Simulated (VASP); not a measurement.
# Mg3Mn (Pmm2) in VASP: reference runs, part 2 of 2

VASP 6.6.1.

## 3. Single point, PBE, collinear spin, ferromagnetic start (atoms moved at random, drawn with an rms of 0.05 Å)

The input, INCAR:

```
ALGO = Normal ; EDIFF = 1E-7
ENCUT = 520 ; GGA = PE
ISIF = 2 ; ISMEAR = -1
ISPIN = 2 ; LASPH = T
LCHARG = T ; LELF = T
LMAXMIX = 4 ; LORBIT = 11
LREAL = F ; LVHAR = T
LWAVE = F ; MAGMOM = 4 0 0 0
NBANDS = 22 ; NELM = 100
PREC = Accurate ; SIGMA = 0.05
```

The input, KPOINTS:

```
k-points
0
Gamma
  9 6 5
```

The input, POSCAR:

```
Mg3Mn
1.0
    3.0951430000      0.0000000000      0.0000000000
    0.0000000000      4.9004680000      0.0000000000
    0.0000000000      0.0000000000      5.3014530000
Mn Mg
1 3
Direct
    0.0141720000      0.0111230000      0.1685540000
    0.0052160000      0.4981020000      0.8383710000
    0.4908100000      0.4943660000      0.3242190000
    0.4903730000     -0.0071520000      0.6660450000
```

Potentials or basis: VASP PAW PBE potentials, release 64 (Mn_pv, Mg).

Launch:

```console
> cat potpaw_PBE.64/Mn_pv/POTCAR potpaw_PBE.64/Mg/POTCAR > POTCAR
> mpirun -np 1 vasp_std > vasp.out
```

OUTCAR:

```text
EDIFF = 1E-7
   ENCUT = 520
   GGA = PE
   ISIF = 2
   ISMEAR = -1
   ISPIN = 2
   LASPH = T
   LORBIT = 11
   LREAL = F
   NELM = 100
   PREC = Accurate

 ion  position               nearest neighbor table
   1  0.014  0.011  0.169-   3 2.91   2 2.96   3 2.99   4 3.02   3 3.04   4 3.05   2 3.06   4 3.10
                             3 3.12   4 3.12
   2  0.005  0.498  0.838-   1 2.96   3 2.98   4 2.99   3 3.03   4 3.04   4 3.04   1 3.06   4 3.08
                             3 3.11   3 3.16
   3  0.491  0.494  0.324-   1 2.91   2 2.98   1 2.99   2 3.03   4 3.04   1 3.04   4 3.05   2 3.11
                             1 3.12   2 3.16
   4  0.490  0.993  0.666-   2 2.99   1 3.02   2 3.04   3 3.04   2 3.04   1 3.05   3 3.05   2 3.08
                             1 3.10   1 3.12

  LATTYP: Found a simple orthorhombic cell.
 ALAT       =     3.0951430000
 B/A-ratio  =     1.5832767662
 C/A-ratio  =     1.7128297465

  Lattice vectors:

 A1 = (   3.0951430000,   0.0000000000,   0.0000000000)
 A2 = (   0.0000000000,   4.9004680000,   0.0000000000)
 A3 = (   0.0000000000,   0.0000000000,   5.3014530000)

Analysis of symmetry for initial positions (statically):
=====================================================================
 Subroutine PRICEL returns:
 Original cell was already a primitive cell.

 Routine SETGRP: Setting up the symmetry group for a
 simple orthorhombic supercell.

 Subroutine GETGRP returns: Found  1 space group operations
 (whereof  1 operations were pure point group operations)
 out of a pool of  8 trial point group operations.

The static configuration has the point symmetry C_1 .

Analysis of symmetry for dynamics (positions and initial velocities):
=====================================================================
 Subroutine PRICEL returns:
 Original cell was already a primitive cell.

 Routine SETGRP: Setting up the symmetry group for a
 simple orthorhombic supercell.

 Subroutine GETGRP returns: Found  1 space group operations
 (whereof  1 operations were pure point group operations)
 out of a pool of  8 trial point group operations.

The dynamic configuration has the point symmetry C_1 .

Analysis of structural, dynamic, and magnetic symmetry:
=====================================================================
 Subroutine PRICEL returns:
 Original cell was already a primitive cell.

 Routine SETGRP: Setting up the symmetry group for a
 simple orthorhombic supercell.

 Subroutine GETGRP returns: Found  1 space group operations
 (whereof  1 operations were pure point group operations)
 out of a pool of  8 trial point group operations.

The overall configuration has the point symmetry C_1 .

 Subroutine INISYM returns: Found  1 space group operations
 (whereof  1 operations are pure point group operations),
 and found     1 'primitive' translations

----------------------------------------------------------------------------------------

                                     Primitive cell

  volume of cell :      80.4106

  direct lattice vectors                    reciprocal lattice vectors
[... 88 lines left out ...]
   LASPH  =      T    aspherical Exc in radial PAW
   ENCUT  =  520.0 eV  38.22 Ry    6.18 a.u.   5.75  9.11  9.86*2*pi/ulx,y,z
   NELM   =    100;   NELMIN=  2; NELMDL= -5     # of ELM steps
   EDIFF  = 0.1E-06   stopping-criterion for ELM
   LREAL  =      F    real-space projection
   EDIFFG = 0.1E-05   stopping-criterion for IOM
   NSW    =      0    number of steps for IOM
   IBRION =     -1    ionic relax: 0-MD 1-quasi-New 2-CG
   NFREE  =      0    steps in history (QN), initial steepest desc. (CG)
   ISIF   =      2    stress and relaxation
   ISYM   =      2    0-nonsym 1-usesym 2-fastsym
   POTIM  = 0.5000    time-step for ionic-motion
   TEBEG  =    0.0;   TEEND  =   0.0 temperature during run
   PSTRESS=    0.0 pullay stress
   NELECT =      19.0000    total number of electrons
   NUPDOWN=      -1.0000    fix difference up-down
   EMIN   =  10.00;   EMAX   =-10.00  energy-range for DOS
   EFERMI =   0.00;   METHOD = LEGACY
   ISMEAR =    -1;   SIGMA  =   0.05  broadening in eV -4-tet -1-fermi 0-gaus
   EFERMI_NEDOS =   21; number of points for ismear=-14 and -15
   IALGO  =     38    algorithm
   IMIX   =      4    mixing-type and parameters
     AMIX     =   0.40;   BMIX     =  1.00
     AMIX_MAG =   1.60;   BMIX_MAG =  1.00
  volume/ion in A,a.u.               =      20.10       135.66
  Fermi-wavevector in a.u.,A,eV,Ry     =   1.012096  1.912584 13.936964  1.024338
  Thomas-Fermi vector in A             =   2.145185
   LORBIT       =     11    0 simple, 1 ext, 2 COOP (PROOUT), +10 PAW based schemes
   GGA     = PE    functional components
   LHFCALC =     F    Hartree Fock is set to
   AEXX    =    0.0000 exact exchange contribution
   IVDW    =     0    specifies the selected vdW correction
   LEPSILON=     F    determine dielectric tensor
   LRPA    =     F    only Hartree local field effects (RPA)
 spin polarized calculation
  energy-cutoff  :      520.00
  volume of cell :       80.41
 maximum number of plane-waves:      2185
   NGX = 11   NGY = 19   NGZ = 19

 number of electron      18.9999999 magnetization       3.7330130

 Free energy of the ion-electron system (eV)
  ---------------------------------------------------
  ext. energy  EPLUGINS =         0.00000000
  ---------------------------------------------------
  free energy    TOTEN  =       -12.73299406 eV

  energy without entropy =      -12.71229276  energy(sigma->0) =      -12.72264341

 E-fermi :   3.5774     XC(G=0):  -9.3050

 val. band max:        3.5740435752   @ k =   0.4444  -0.3333  -0.2000
 cond. band min:       3.5775145030   @ k =  -0.2222  -0.3333   0.2000
 fundamental gap:      0.0034709278
 Fermi energy:         3.5773564216

 spin component 1

 k-point     1 :       0.0000    0.0000    0.0000
  band No.  band energies     occupation
      1     -46.4119      1.00000
      2     -46.3718      1.00000
      3     -46.2724      1.00000
      4      -3.5957      1.00000
      5       0.1915      1.00000
      6       0.5011      1.00000
[... 565 lines left out ...]
     20      14.0376      0.00000
     21      14.9855      0.00000

 [... further k-points ...]

 spin component 2

 k-point     1 :       0.0000    0.0000    0.0000
  band No.  band energies     occupation
      1     -42.4991      1.00000
      2     -42.4882      1.00000
      3     -42.3821      1.00000
      4      -3.4925      1.00000
      5       1.2557      1.00000
      6       1.7734      1.00000
[... 565 lines left out ...]
     20      14.2075      0.00000
     21      14.9573      0.00000

 [... further k-points ...]

 [bands above 21 left out]

------------------------ aborting loop because EDIFF is reached ----------------------------------------

  FORCE on cell =-STRESS in cart. coord.  units (eV):
  Direction    XX          YY          ZZ          XY          YZ          ZX
  --------------------------------------------------------------------------------------
  -------------------------------------------------------------------------------------
  Total       -0.1416353     -0.0089718     -0.0569884      0.0353409     -0.0302053      0.0916901
  in kB       -2.8220780     -0.1787618     -1.1354915      0.7041666     -0.6018392      1.8269214
  external PRESSURE =      -1.3787771 kB  Pullay stress =       0.0000000 kB

 VOLUME and BASIS-vectors are now :
 -----------------------------------------------------------------------------
  energy-cutoff  :      520.00
  volume of cell :       80.41
      direct lattice vectors                 reciprocal lattice vectors
     3.095143000  0.000000000  0.000000000     0.323086849  0.000000000  0.000000000
     0.000000000  4.900468000  0.000000000     0.000000000  0.204062143  0.000000000
     0.000000000  0.000000000  5.301453000     0.000000000  0.000000000  0.188627533

 POSITION                                       TOTAL-FORCE (eV/Angst)
 -----------------------------------------------------------------------------------
      0.04386      0.05451      0.89358        -0.154953     -0.249400     -0.004571
      0.01614      2.44093      4.44458        -0.101563     -0.014175      0.117077
      1.51913      2.42262      1.71883         0.132428      0.152193     -0.110624
      1.51777      4.86542      3.53101         0.124088      0.111382     -0.001882
 -----------------------------------------------------------------------------------
    total drift:                               -0.000508      0.000026      0.000046

  FREE ENERGIE OF THE ION-ELECTRON SYSTEM (eV)
  ---------------------------------------------------
  free  energy   TOTEN  =       -12.7329940641 eV

  energy  without entropy=      -12.7122927564  energy(sigma->0) =      -12.72264341

 total charge

# of ion       s       p       d       tot
------------------------------------------
    1        0.294   6.162   4.930  11.386
    2        0.217   0.144   0.015   0.376
    3        0.210   0.146   0.016   0.372
    4        0.205   0.149   0.014   0.368
--------------------------------------------------
tot          0.926   6.601   4.975  12.502

 magnetization (x)

# of ion       s       p       d       tot
------------------------------------------
    1        0.034   0.025   3.650   3.709
    2       -0.003   0.001  -0.001  -0.003
    3       -0.015  -0.009  -0.000  -0.025
    4       -0.015  -0.014   0.000  -0.028
--------------------------------------------------
tot          0.001   0.003   3.650   3.653
```

OSZICAR:

```text
N       E                     dE             d eps       ncg     rms          rms(c)
DAV:   1     0.782341892165E+02    0.78234E+02   -0.93580E+03 13576   0.751E+02
DAV:   2    -0.110683561010E+02   -0.89303E+02   -0.83983E+02 12304   0.186E+02
DAV:   3    -0.138075056767E+02   -0.27391E+01   -0.27114E+01 14602   0.360E+01
DAV:   4    -0.138377654173E+02   -0.30260E-01   -0.30252E-01 13290   0.373E+00
DAV:   5    -0.138384332620E+02   -0.66784E-03   -0.66784E-03 14286   0.567E-01    0.105E+01
DAV:   6    -0.183118616567E+02   -0.44734E+01   -0.22948E+01 13690   0.404E+01    0.321E+01
DAV:   7    -0.125202995947E+02    0.57916E+01   -0.17485E+01 13782   0.329E+01    0.617E+00
DAV:   8    -0.127001426020E+02   -0.17984E+00   -0.35732E-01 13750   0.412E+00    0.346E+00
DAV:   9    -0.127319753119E+02   -0.31833E-01   -0.32294E-01 13246   0.343E+00    0.104E+00
DAV:  10    -0.127327911528E+02   -0.81584E-03   -0.18432E-02 13204   0.871E-01    0.499E-01
DAV:  11    -0.127327789740E+02    0.12179E-04   -0.43562E-03 13594   0.411E-01    0.157E-01
DAV:  12    -0.127329773309E+02   -0.19836E-03   -0.58357E-04 13048   0.140E-01    0.842E-02
DAV:  13    -0.127329890936E+02   -0.11763E-04   -0.64132E-05 14206   0.622E-02    0.400E-02
DAV:  14    -0.127329938538E+02   -0.47602E-05   -0.27860E-05 13312   0.357E-02    0.106E-02
DAV:  15    -0.127329937796E+02    0.74240E-07   -0.75130E-06 13990   0.211E-02    0.136E-02
DAV:  16    -0.127329940936E+02   -0.31400E-06   -0.16818E-06 13810   0.996E-03    0.551E-03
DAV:  17    -0.127329940641E+02    0.29501E-07   -0.40571E-07 10760   0.476E-03
   1 F= -.12732994E+02 E0= -.12722643E+02  d E =-.207013E-01  mag=     3.7331
```

stdout:

```text
POSCAR found type information on POSCAR MnMg
 POSCAR found :  2 types and       4 ions
 scaLAPACK will be used
 LDA part: xc-table for (Slater+PW92), standard interpolation
 POSCAR, INCAR and KPOINTS ok, starting setup
 FFT: planning ... GRIDC
 FFT: planning ... GRID_SOFT
 FFT: planning ... GRID
 WAVECAR not read
 entering main loop
```

It took 3.9 min on 1 thread of AMD EPYC 9R45 (Zen 5), shared host; peak memory 0.44 GiB.

Results:

```yaml
Free_energy: -12.7330 eV
Pressure: -0.1 GPa
Largest_force: 0.294 eV/Å
Band_gap_on_the_k_mesh: none (metal or under the smearing width)
Net_moment: 3.73 μB per cell
Site_moments: Mn +3.71; Mg -0.00, -0.03 μB
Valence_electrons_inside_the_program's_atomic_spheres: Mn 11.39; Mg 0.38, 0.37
```

Forces on the atoms (eV/Å):
```
Mn  -0.155 -0.249 -0.005
Mg  -0.102 -0.014  0.117
Mg   0.132  0.152 -0.111
Mg   0.124  0.111 -0.002
```

Levels at points of the mesh, in eV from the Fermi level:
Spin up:
```tsv
k point	band 9	band 10	band 11	band 12	band 13	band 14
(0.00, 0.00, 0.00)	-2.00	-1.83	-1.35	-1.21	0.53	3.48
(0.00, 0.50, 0.00)	-2.01	-1.99	-0.84	-0.57	0.87	0.96
```
Spin down:
| k point | band 5 | band 6 | band 7 | band 8 | band 9 | band 10 | band 11 | band 12 |
| --- | --- | --- | --- | --- | --- | --- | --- | --- |
| (0.00, 0.00, 0.00) | -2.32 | -1.80 | -1.27 | -1.09 | 0.27 | 0.64 | 1.44 | 1.47 |
| (0.00, 0.50, 0.00) | -5.36 | -1.20 | -0.88 | -0.62 | -0.37 | 0.47 | 1.42 | 1.44 |
